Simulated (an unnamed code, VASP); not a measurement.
## Cross-check of Ir (fcc) between VASP and the unnamed code

Aim: how closely do two programs agree when they are given the same cell, functional and k mesh? The cell is taken from a series of runs on this material, whose earlier steps may have relaxed, scaled, displaced or heated it; both programs get it as it stands.

Program: the unnamed code. Level of theory: plane waves, with VASP 6.6.1 beside it; PBE0. Results are calculated unless marked as measured.

## Step 1: The structure

It takes space group Fm-3m (No. 225, cubic). The conventional cell has a = 3.830 Å, b = 3.830 Å, c = 3.830 Å, α = 90.00°, β = 90.00°, γ = 90.00°. Nearest to Ir lie 12 Ir at 2.71 Å.

Coordinates:

```cif
data_structure
_symmetry_space_group_name_H-M 'Fm-3m'
_symmetry_Int_Tables_number 225
_cell_length_a 3.8300
_cell_length_b 3.8300
_cell_length_c 3.8300
_cell_angle_alpha 90.000
_cell_angle_beta 90.000
_cell_angle_gamma 90.000
_cell_volume 56.18
loop_
_atom_site_label
_atom_site_type_symbol
_atom_site_symmetry_multiplicity
_atom_site_Wyckoff_symbol
_atom_site_fract_x
_atom_site_fract_y
_atom_site_fract_z
_atom_site_occupancy
Ir1 Ir 4 a 0.00000 0.00000 0.00000 1
```

## Step 2: VASP: single point, PBE0

With cell and atoms fixed, the geometry can't cause a difference; cores, projectors, grids and the points listed under the comparison can.

Lines of VASP's logs that name or quote its potential files are left out.

The run reads the wave functions of an earlier VASP run, which isn't shown here.

INCAR reads:

```
SYSTEM = Ir
PREC = Accurate
ENCUT = 400
EDIFF = 1E-06
NELM = 100
ISMEAR = -1
SIGMA = 0.05
LREAL = .FALSE.
ALGO = Normal
LHFCALC = .TRUE.
AEXX = 0.25
GGA = PE
LASPH = .TRUE.
NBANDS = 10
PRECFOCK = Fast
LORBIT = 11
LWAVE = .FALSE.
LCHARG = .FALSE.
KPAR = 8
ISIF = 2
```

POSCAR reads:

```
Ir
1.0
    0.0000000000      1.9149845018      1.9149845018
    1.9149845018      0.0000000000      1.9149845018
    1.9149845018      1.9149845018      0.0000000000
Ir
1
Direct
    0.0000000000      0.0000000000      0.0000000000
```

KPOINTS reads:

```
Automatic mesh
0
Gamma
10 10 10
0 0 0
```

PAW data sets: Ir (PBE family, release 64).

Command:

```bash
mpirun -np 8 vasp_std
```

Numbers of over 12 decimals in the logs are rounded to 6 here.

What it wrote:

```text
[banner, memory and clock lines left out]
running    8 mpi-ranks, on    1 nodes
 distrk:  each k-point on    1 cores,    8 groups
 distr:  one band on    1 cores,    1 groups

 POSCAR found type information on POSCAR Ir
 POSCAR found :  1 types and       1 ions
|                                                                             |
|           W    W    AA    RRRRR   N    N  II  N    N   GGGG   !!!           |
|           W    W   A  A   R    R  NN   N  II  NN   N  G    G  !!!           |
|           W    W  A    A  R    R  N N  N  II  N N  N  G       !!!           |
|           W WW W  AAAAAA  RRRRR   N  N N  II  N  N N  G  GGG   !            |
|           WW  WW  A    A  R   R   N   NN  II  N   NN  G    G                |
|           W    W  A    A  R    R  N    N  II  N    N   GGGG   !!!           |
|                                                                             |
|     For optimal performance we recommend to set                             |
|       NCORE = 2 up to number-of-cores-per-socket                            |
|     NCORE specifies how many cores store one orbital (NPAR=cpu/NCORE).      |
|     This setting can greatly improve the performance of VASP for DFT.       |
|     The default, NCORE=1 might be grossly inefficient on modern             |
|     multi-core architectures or massively parallel machines. Do your        |
|     Unfortunately you need to use the default for GW and RPA                |
|     calculations (for HF NCORE is supported but not extensively tested      |
|     yet).                                                                   |
|                                                                             |

 LDA part: xc-table for (Slater+PW92), standard interpolation
 found WAVECAR, reading the header
 POSCAR, INCAR and KPOINTS ok, starting setup
 FFT: planning ... GRIDC
 FFT: planning ... GRID_SOFT
 FFT: planning ... GRID
 reading WAVECAR
 the WAVECAR file was read successfully
 initial charge from wavefunction
 entering main loop
       N       E                     dE             d eps       ncg     rms          rms(c)
DAV:   1    -0.109779746813E+02   -0.10978E+02   -0.19157E-01  1002   0.304E+00    0.485E-01
DAV:   2    -0.109940495534E+02   -0.16075E-01   -0.19117E-02  1262   0.811E-01    0.367E-01
DAV:   3    -0.110040123119E+02   -0.99628E-02   -0.52523E-03  1362   0.383E-01    0.259E-01
DAV:   4    -0.110044394686E+02   -0.42716E-03   -0.84388E-04  1290   0.156E-01    0.170E-01
DAV:   5    -0.110044021885E+02    0.37280E-04   -0.79319E-05  1094   0.534E-02    0.107E-01
DAV:   6    -0.110043778841E+02    0.24304E-04   -0.85090E-06  1020   0.214E-02    0.657E-02
DAV:   7    -0.110043686396E+02    0.92445E-05   -0.19204E-06   970   0.111E-02    0.399E-02
DAV:   8    -0.110043655639E+02    0.30757E-05   -0.77699E-07   510   0.687E-03    0.241E-02
DAV:   9    -0.110043646222E+02    0.94170E-06   -0.36988E-07   490   0.454E-03
   1 F= -.11004365E+02 E0= -.11003685E+02  d E =-.135866E-02
```

From OUTCAR (step 2):

```text
ion  position               nearest neighbor table
   1  0.000  0.000  0.000-

  LATTYP: Found a face centered cubic cell.
 ALAT       =     3.8299690036

 Subroutine GETGRP returns: Found 48 space group operations
 (whereof 48 operations were pure point group operations)

The static configuration has the point symmetry O_h .

 Found     47 irreducible k-points:

   k-points           NKPTS =     47   k-points in BZ     NKDIM =   1000   number of bands    NBANDS=     10

   dimension x,y,z NGX =    18 NGY =   18 NGZ =   18
   dimension x,y,z NGXF=    36 NGYF=   36 NGZF=   36

   ENCUT  =  400.0 eV  29.40 Ry    5.42 a.u.   4.42  4.42  4.42*2*pi/ulx,y,z

   NELECT =       9.0000    total number of electrons

 k-points in reciprocal lattice and weights: Automatic mesh
   0.00000000  0.00000000  0.00000000       0.001
   0.10000000  0.00000000  0.00000000       0.008
   0.20000000  0.00000000  0.00000000       0.008
   0.30000000  0.00000000  0.00000000       0.008
   0.40000000  0.00000000  0.00000000       0.008
   0.50000000  0.00000000  0.00000000       0.004
   0.10000000  0.10000000  0.00000000       0.006
   0.20000000  0.10000000  0.00000000       0.024
   0.30000000  0.10000000  0.00000000       0.024
[...]
-0.30000000  0.40000000  0.20000000       0.024
  -0.30000000  0.50000000  0.20000000       0.012

  exchange ACFDT corr.  =         0.00000000  see jH, gK, PRB 81, 115126

 average (electrostatic) potential at core
       1 -43.5382

 E-fermi :   9.9862

 k-point     1 :       0.0000    0.0000    0.0000
  band No.  band energies     occupation
    ...
      2       5.2201      2.00000
      3       5.2201      2.00000
      4       5.2201      2.00000
      5       7.8546      2.00000
      6       7.8546      2.00000
      7      25.9792      0.00000
      8      31.9159      0.00000
      9      31.9159      0.00000
     10      31.9159      0.00000

 k-point     2 :       0.1000    0.0000    0.0000
  band No.  band energies     occupation
    ...
      2       4.9867      2.00000
      3       5.4346      2.00000
      4       5.4346      2.00000
      5       7.7603      2.00000
      6       7.7603      2.00000
      7      26.7644      0.00000
      8      29.9342      0.00000
      9      32.6730      0.00000
     10      32.6730      0.00000

 k-point     3 :       0.2000    0.0000    0.0000
  band No.  band energies     occupation
    ...
      2       4.6559      2.00000
      3       5.7049      2.00000
      4       5.7049      2.00000
      5       7.9441      2.00000
      6       7.9441      2.00000
      7      26.9790      0.00000
      8      28.4645      0.00000
      9      34.7158      0.00000
     10      34.7158      0.00000

  Total        0.0931514      0.0931514      0.0931514      0.0000000     -0.0000000      0.0000000
  in kB       10.6261066     10.6261066     10.6261066      0.0000000     -0.0000000      0.0000000
  external PRESSURE =      10.6261066 kB  Pullay stress =       0.0000000 kB

  energy-cutoff  :      400.00
  volume of cell :       14.05
      direct lattice vectors                 reciprocal lattice vectors
     0.000000000  1.914984502  1.914984502    -0.261098719  0.261098719  0.261098719
     1.914984502  0.000000000  1.914984502     0.261098719 -0.261098719  0.261098719
     1.914984502  1.914984502  0.000000000     0.261098719  0.261098719 -0.261098719

 POSITION                                       TOTAL-FORCE (eV/Angst)
 -----------------------------------------------------------------------------------
      0.00000      0.00000      0.00000        -0.000000      0.000000      0.000000
 -----------------------------------------------------------------------------------
    total drift:                               -0.000000     -0.000000     -0.000000

  FREE ENERGIE OF THE ION-ELECTRON SYSTEM (eV)
  ---------------------------------------------------
  free  energy   TOTEN  =       -11.0043646222 eV

  energy  without entropy=      -11.0030059661  energy(sigma->0) =      -11.00368529

 total charge
# of ion       s       p       d       tot
------------------------------------------
    1        0.685   0.756   6.994   8.435

[... 3 further parts left out ...]
```

The run ends at a pressure of 1.06 GPa.

## Step 3: unnamed code: single point, PBE0

The unnamed code runs on its PAW soft_1 files.

The same cell, functional, mesh and smearing now go to the unnamed code.

input.yaml reads:

```yaml
crystal:
  lattice:
    - [0.0, 1.9149845018, 1.9149845018]
    - [1.9149845018, 0.0, 1.9149845018]
    - [1.9149845018, 1.9149845018, 0.0]
  atoms:
    - { symbol: Ir, position: [0.0, 0.0, 0.0] }
basis:
  ecutwfc: 420
  xc_grid: 2
hamiltonian:
  xc: pbe0
  pseudopotentials: { kind: paw, paw: { folder: soft_1 } }
kpoints:
  mp_grid: { grid: [10, 10, 10] }
scf:
  occupations: { method: fermi_dirac, width: 0.05 }
  max_iter: 150
output:
  forces: true
  stress: true
checkpoint:
  write: "../Ir.pbe0.run"
  compress: false
  write_wavefunctions: false
  write_every: 100000
```

Command:

```bash
dft run input.yaml --threads 4 --pin off --max-ram 13189MiB --backend cpu --events-out ev --progress --plain --runs-dir out
```

What it wrote:

```text
Warning: output.stress: scf.convergence.dr2_threshold = 1e-7 eV (the SCF's general default) is looser than the 1e-10 eV advised for a printed stress (1e-10 eV for each atom of the cell: 1). What an SCF threshold leaves in a stress goes as its square root, and in the free energy as the threshold itself, and one threshold admits the most on a small cell: [figures from the program's tests cut] Set scf.convergence.dr2_threshold to 1e-10 eV or tighter. The threshold is an SCF's pass mark: one that does not reach it within its budget of iterations ends unconverged, or closes short of it on a stop that the run arms, and scf.convergence.dr2_threshold's page says what that costs each kind of run
Warning: output.stress: scf.exx.energy_threshold = 1e-6 eV is looser than the 1e-8 eV advised for a stress under a hybrid functional (1e-8 eV for each atom of the cell: 1). Every SCF of the exchange loop can meet its threshold on dr2 while the loop round them stops early: no threshold on dr2 bounds what that leaves in the stress. Set scf.exx.energy_threshold to 1e-8 eV or tighter. The threshold is the loop's pass mark: a loop that does not reach it within its budget of cycles ends unconverged, and scf.exx.energy_threshold's page has the law
Engine: dft, aarch64-unknown-linux-gnu
Pseudopotentials: kind: paw
Pseudopotential: Ir, paw, valence charge 17, recommended cutoff 420 eV (normal), soft_1/Ir.paw
Functional definition: PBE0
  parameter a = 0.25
  parameter kappa = 0.804
  parameter beta = 0.066725
  exchange = (1 - a)*pbe_x(kappa = kappa, mu = beta*pi^2/3) + a*exact_x
  correlation = pbe_c(beta = beta)
Crystal: 1 atoms, lattice volume = 14.045 Å³
Basis set: ecut = 420 eV, 283 PW (Γ), exchange–correlation on 40×40×40 points (8 copies of the dense FFT grid, shifted against one another)
Bands: 13, of which v1, the nominal top of the filled ones, is band 9 counted from 1 (8 counted from 0)
Symmetry: 48 space group operations
Space group: Fm-3m (ITA 225), of the structure as read, at distance tolerance 2.4e-5 Å
k-points: 47 of 1000
Non-local potential: Ir, projectors of the file, l = 0: 3, l = 1: 2, l = 2: 2, l = 3: 1
PAW form: soft (Blöchl's): semilocal exchange-correlation on the pseudo side does not see the compensation charge
PAW frozen core: Ir, regenerated for the run's functional, and the local potential with it (the file was generated under x = pbe(κ = 0.804, μ = 0.219515), c = pbe(β = 0.066725))
PAW one-centre angular grid: Ir, 590 points (default); XC on 64 Gauss nodes
Initial density: superposition of atomic densities (chi_scale 0.1, normalization cell)
Initial wavefunctions: pseudopotential atomic-orbital guess
Functional: x = pbe(κ = 0.804, μ = 0.219515), c = pbe(β = 0.066725), warm-up for x = 0.75 pbe(κ = 0.804, μ = 0.219515) + 0.25 exact, c = pbe(β = 0.066725)
SCF iter   1: F=—  HF=-11936.913936 eV  |F-HF|=—  |Δ(HF+E_count)|=         —  Δρ=5.45e-2  dr2=2.99e-1  ethr=1.00e-1  ⟨swp⟩=5.1  Hψ=1838  notcnv=0
preconditioner: auto → none  [metal: Δε(μ)=0.028 eV  Ē_g=14.297 eV  σ=0.050 eV  W_gap=0.13  n_scr=0 (ndim 8)  ℏωp=29.7 eV  f_vac=0.000  D(μ)=1.04/eV (n_scr^D=14)]
iter 2 solved again at ethr=4.66e-5 eV; its pass at ethr=1.76e-3 eV (dr2=7.92e-3 eV) is discarded
SCF iter   2: F=—  HF=-11936.825798 eV  |F-HF|=—  |Δ(HF+E_count)|=   8.81e-2  Δρ=1.70e-2  dr2=8.04e-3  ethr=4.66e-5  ⟨swp⟩=2.3  Hψ=2709  notcnv=0  defer=1
SCF iter   3: F=—  HF=-11936.824446 eV  |F-HF|=—  |Δ(HF+E_count)|=   1.35e-3  Δρ=7.96e-3  dr2=1.84e-3  ethr=4.66e-5  ⟨swp⟩=2.0  Hψ=1038  notcnv=0
SCF iter   4: F=—  HF=-11936.824191 eV  |F-HF|=—  |Δ(HF+E_count)|=   2.56e-4  Δρ=2.27e-4  dr2=1.71e-6  ethr=1.08e-5  ⟨swp⟩=2.0  Hψ=1095  notcnv=0
SCF iter   5: F=—  HF=-11936.824194 eV  |F-HF|=—  |Δ(HF+E_count)|=   3.01e-6  Δρ=7.28e-5  dr2=4.14e-7  ethr=1.00e-8  ⟨swp⟩=4.0  Hψ=1555  notcnv=0
SCF iter   6: F=—  HF=-11936.824193 eV  |F-HF|=—  |Δ(HF+E_count)|=   1.18e-7  Δρ=5.77e-6  dr2=2.33e-9  ethr=2.43e-9  ⟨swp⟩=3.0  Hψ=1219  notcnv=0
SCF iter   7: F=-11936.824193 eV  HF=-11936.824193 eV  |F-HF|=1.04e-10  |Δ(HF+E_count)|=  1.06e-10  Δρ=1.93e-6  dr2=1.71e-10  ethr=1.37e-11  ⟨swp⟩=3.0  Hψ=1413  notcnv=0
SCF 1 converged in 7 iterations: F = -11936.824193 eV  dr2 = 1.71e-10
  greatest PAW one-centre occupation: 1.000 electrons in one spin orbital (limit 2), on the Ir atom at site 0 (counted from 0), in its partial waves of l = 0
Initial density: handed on by an earlier stage of this run
Initial wavefunctions: those handed on with the density
Functional: x = 0.75 pbe(κ = 0.804, μ = 0.219515) + 0.25 exact, c = pbe(β = 0.066725)
Frozen-core exchange: fock
iter 1 solved again at ethr=2.95e-5 eV; its pass at ethr=1.00e-1 eV (dr2=5.02e-3 eV) is discarded
SCF iter   1: F=—  HF=-11935.614550 eV  |F-HF|=—  |Δ(HF+E_count)|=         —  Δρ=1.07e-2  dr2=1.09e-2  ethr=2.95e-5  ⟨swp⟩=3.9  Hψ=2667  notcnv=0
preconditioner: auto → none  [insulator: Δε(μ)=0.382 eV  Ē_g=16.596 eV  σ=0.050 eV  W_gap=0.68  n_scr=0 (ndim 8)  ℏωp=29.7 eV  f_vac=0.000  D(μ)=0.52/eV (n_scr^D=0)]
[...]
SCF 2 converged in 5 iterations: F = -11935.612441 eV  dr2 = 2.14e-8
hybrid outer 1: dexx = +1.045e-2 eV, tail = 9.99e-3 eV
Frozen-core exchange: fock
[...]
preconditioner: auto → none  [insulator: Δε(μ)=0.199 eV  Ē_g=16.647 eV  σ=0.050 eV  W_gap=0.63  n_scr=0 (ndim 8)  ℏωp=29.7 eV  f_vac=0.000  D(μ)=0.28/eV (n_scr^D=0)]
[...]
SCF 3 converged in 5 iterations: F = -11935.628729 eV  dr2 = 1.58e-9
  Residual-converged pass: ⟨swp⟩=3.0  Hψ=1262  notcnv=0  max |occ|·‖R‖ = 2.4e-6 eV (tolerance 2.4e-6 eV)  dr2=1.56e-9  dr2_onsite=2.48e-10  max |Δocc| = 6.5e-12
hybrid outer 2: dexx = +6.899e-3 eV, tail = 2.06e-2 eV, Δε = 3.11e-1 eV (about 4.78e-1 eV left of the loop's levels)
Frozen-core exchange: fock
[...]
preconditioner: auto → none  [insulator: Δε(μ)=0.608 eV  Ē_g=16.656 eV  σ=0.050 eV  W_gap=0.75  n_scr=0 (ndim 8)  ℏωp=29.7 eV  f_vac=0.000  D(μ)=0.18/eV (n_scr^D=0)]
[...]
SCF 4 stopped early in 3 iterations: F = -11935.638416 eV  dr2 = 2.82e-5
hybrid outer 3: dexx = +7.259e-4 eV, tail = 9.83e-3 eV, Δε = 3.51e-1 eV (about 7.07e-2 eV left of the loop's levels)
Frozen-core exchange: fock
SCF iter   1: F=—  HF=-11935.638258 eV  |F-HF|=—  |Δ(HF+E_count)|=         —  Δρ=2.95e-4  dr2=8.14e-6  ethr=1.76e-6  ⟨swp⟩=2.1  Hψ=1225  notcnv=0
preconditioner: auto → none  [insulator: Δε(μ)=0.625 eV  Ē_g=16.659 eV  σ=0.050 eV  W_gap=0.75  n_scr=0 (ndim 8)  ℏωp=29.7 eV  f_vac=0.000  D(μ)=0.18/eV (n_scr^D=0)]
SCF iter   2: F=—  HF=-11935.638257 eV  |F-HF|=—  |Δ(HF+E_count)|=   8.62e-7  Δρ=1.55e-5  dr2=5.96e-6  ethr=1.21e-8  ⟨swp⟩=2.1  Hψ=1021  notcnv=0
SCF iter   3: F=—  HF=-11935.638475 eV  |F-HF|=—  |Δ(HF+E_count)|=   2.18e-4  Δρ=4.89e-5  dr2=1.99e-7  ethr=8.91e-11  ⟨swp⟩=4.0  Hψ=1698  notcnv=0
SCF iter   4: F=—  HF=-11935.638475 eV  |F-HF|=—  |Δ(HF+E_count)|=   2.91e-8  Δρ=4.85e-6  dr2=1.24e-7  ethr=8.91e-11  ⟨swp⟩=3.0  Hψ=1426  notcnv=0
SCF iter   5: F=—  HF=-11935.638476 eV  |F-HF|=—  |Δ(HF+E_count)|=   5.51e-7  Δρ=1.86e-5  dr2=2.35e-8  ethr=9.80e-12  ⟨swp⟩=3.9  Hψ=1659  notcnv=0  defer=1
SCF iter   6: F=—  HF=-11935.638476 eV  |F-HF|=—  |Δ(HF+E_count)|=   3.67e-9  Δρ=4.91e-7  dr2=1.36e-8  ethr=9.80e-12  ⟨swp⟩=3.0  Hψ=1148  notcnv=0
Mixer restart at iter 6: flushing history
SCF iter   7: F=-11935.638476 eV  HF=-11935.638476 eV  |F-HF|=5.57e-10  |Δ(HF+E_count)|=   4.78e-8  Δρ=6.89e-6  dr2=3.03e-9  ethr=1.00e-12  ⟨swp⟩=4.0  Hψ=1537  notcnv=0
SCF 5 converged in 7 iterations: F = -11935.638476 eV  dr2 = 3.03e-9
  Residual-converged pass: ⟨swp⟩=1.9  Hψ=697  notcnv=0  max |occ|·‖R‖ = 2.4e-6 eV (tolerance 2.4e-6 eV)  dr2=3.03e-9  dr2_onsite=1.52e-10  max |Δocc| = 1.5e-15
hybrid outer 4: dexx = +9.373e-6 eV, tail = 1.14e-7 eV, Δε = 9.60e-3 eV (about 8.33e-4 eV left of the loop's levels)
Frozen-core exchange: fock
SCF iter   1: F=—  HF=-11935.638476 eV  |F-HF|=—  |Δ(HF+E_count)|=         —  Δρ=1.00e-5  dr2=2.25e-9  ethr=7.84e-10  ⟨swp⟩=3.3  Hψ=1332  notcnv=0
SCF iter   2: F=-11935.638476 eV  HF=-11935.638476 eV  |F-HF|=2.95e-10  |Δ(HF+E_count)|=  4.04e-10  Δρ=5.26e-6  dr2=6.07e-10  ethr=1.28e-11  ⟨swp⟩=2.4  Hψ=1042  notcnv=0  defer=1
SCF 6 converged in 2 iterations: F = -11935.638476 eV  dr2 = 6.07e-10
  Residual-converged pass: ⟨swp⟩=2.4  Hψ=1044  notcnv=0  max |occ|·‖R‖ = 2.4e-6 eV (tolerance 2.4e-6 eV)  dr2=6.07e-10  dr2_onsite=7.16e-11  max |Δocc| = 8.9e-16
hybrid outer 5: dexx = +5.793e-10 eV, tail = 1.50e-9 eV, Δε = 8.13e-5 eV (about 4.74e-5 eV left of the loop's levels), ΔF = 1.31e-30 eV/Å (tail inf)
hybrid SCF converged: 5 outer / 22 inner (+7 warm-up), last move |dexx| = 5.79e-10 eV, tail = 1.50e-9 eV
Stability not checked: this state was not tested for a lower state beside it, because the functional holds exact exchange (a hybrid, or Hartree-Fock), whose exchange loop this test does not read (fock_operator; see scf.lower_state_search)
Free energy (F): -11935.638476 eV
Frozen-core exchange: fock
Harris-Foulkes:  -11935.638476 eV  (|F-HF|=2.95e-10)
Internal energy: -11935.637116 eV  (E = F + TS)
E sigma→0 (E₀):  -11935.637796 eV
Entropy (-TS):   -0.001360 eV (-1.360 meV/atom)
Fermi energy:    25.545418 eV
--- Per-component energies (eV) ---
  E_band       = -124.775877
  E_kinetic    = 540.285138
  E_local      = -1085.506920  (includes V_loc(G=0)·N_el)
  E_nonlocal   = 190.179757
  E_hartree    = 406.243651
  E_xc         = -178.020861
  E_vxc        = -198.468912  (∫ρ·V_xc dr)
  E_exx        = -64.020814  (= α·E_x^exact, valence–valence)
  E_paw        = -9251.714428  (= ΣΔE_a)
  E_vpaw       = -255.710956  (= ΣTr[D̂ρ^β])
  E_aug_tail   = 0.000359  (compensation charges beyond the density's cutoff)
  E_ewald      = -2490.867712
  E_core_change = -2.215287  (= ΣΔE_core)
  E_smearing   = -0.001360  (= −TS)
  E_closure    = -0.000000  (closes the sum)
  Σ components = -11935.638476   (vs F -11935.638476, Δ=0.00e0)
--- Forces (eV/Å), atoms counted from 1 ---
  atom   1  Ir     0.00000000     0.00000000    -0.00000000
  max |Σ_I F_I| component: 1.31e-30 eV/Å
--- Stress (GPa, compression-positive) ---
       -1.450602      -0.000000       0.000000
       -0.000000      -1.450602       0.000000
        0.000000       0.000000      -1.450602
  P = ⅓ Tr σ = -1.4506 GPa (-14.506 kbar)
--- Band table (eV; the first three rows and the last of 47) ---
  k-point 0: bands = [... 5 lower, 20.7184, 20.7184, 20.7184, 23.3895, 23.3895, 40.5904]
  k-point 1: bands = [... 5 lower, 20.4822, 20.9349, 20.9349, 23.2943, 23.2943, 41.3891]
  k-point 2: bands = [... 5 lower, 20.1462, 21.2050, 21.2050, 23.4652, 23.4652, 41.8784]
  k-point 46: bands = [... 5 lower, 18.7073, 20.9213, 23.2984, 28.0731, 34.7896, 35.4955]
  guard bands above this table: 2 of the run's 13 bands. The solve was not asked for them (output.publish_guard_bands: true or output.eigenvalues: true publishes all)
```

It took 11 s on 4 threads of Arm Neoverse V2, shared host; peak memory 1.3 GiB.

The run ends at a pressure of -1.45 GPa.

## Step 4: Comparison

Known differences besides the potentials themselves: exact exchange at q = 0 is treated differently, which shows on coarse meshes; VASP keeps PBE cores, the unnamed code makes them for the functional; the data sets hold 17 valence electrons in the unnamed code (on its PAW soft_1 files) and 9 in VASP; the cutoff is 420 eV in the unnamed code and 400 eV in VASP; VASP takes a coarser grid for exact exchange (PRECFOCK = Fast). Total energies have different zeros and are not compared.

Compared:

```tsv
quantity	unnamed code	VASP	difference
pressure (GPa)	-1.45	1.06	-2.51
```

## Step 5: Results

```
difference in pressure (single point, PBE0) : -2.5 GPa
```

**Reading.** The difference in pressure is -2.5 GPa (single point, PBE0), beyond the 1 GPa picked in this series as the mark of a large difference. The data sets hold unlike numbers of valence electrons (17 in the unnamed code and 9 in VASP), so part of the differences may come from the potentials. What causes the difference of the single point, PBE0 pair stays open here. How closely two codes agree says nothing of how well the functional describes the real material.

[Lines on the potential files, build, host, timing and source positions are cut from VASP's logs without a mark.]

[Logs are printed without paths, hosts, clocks, repeated set-up lines and the standing remarks that a program may print on its own settings, such as how far it seeks lower states.]

[Hosts, paths, dates, database ids (printed as entryN), source tags and the programs' standing remarks are cut or masked in the printed files.]

[VASP runs that did not converge can be left out without a line of their own.]
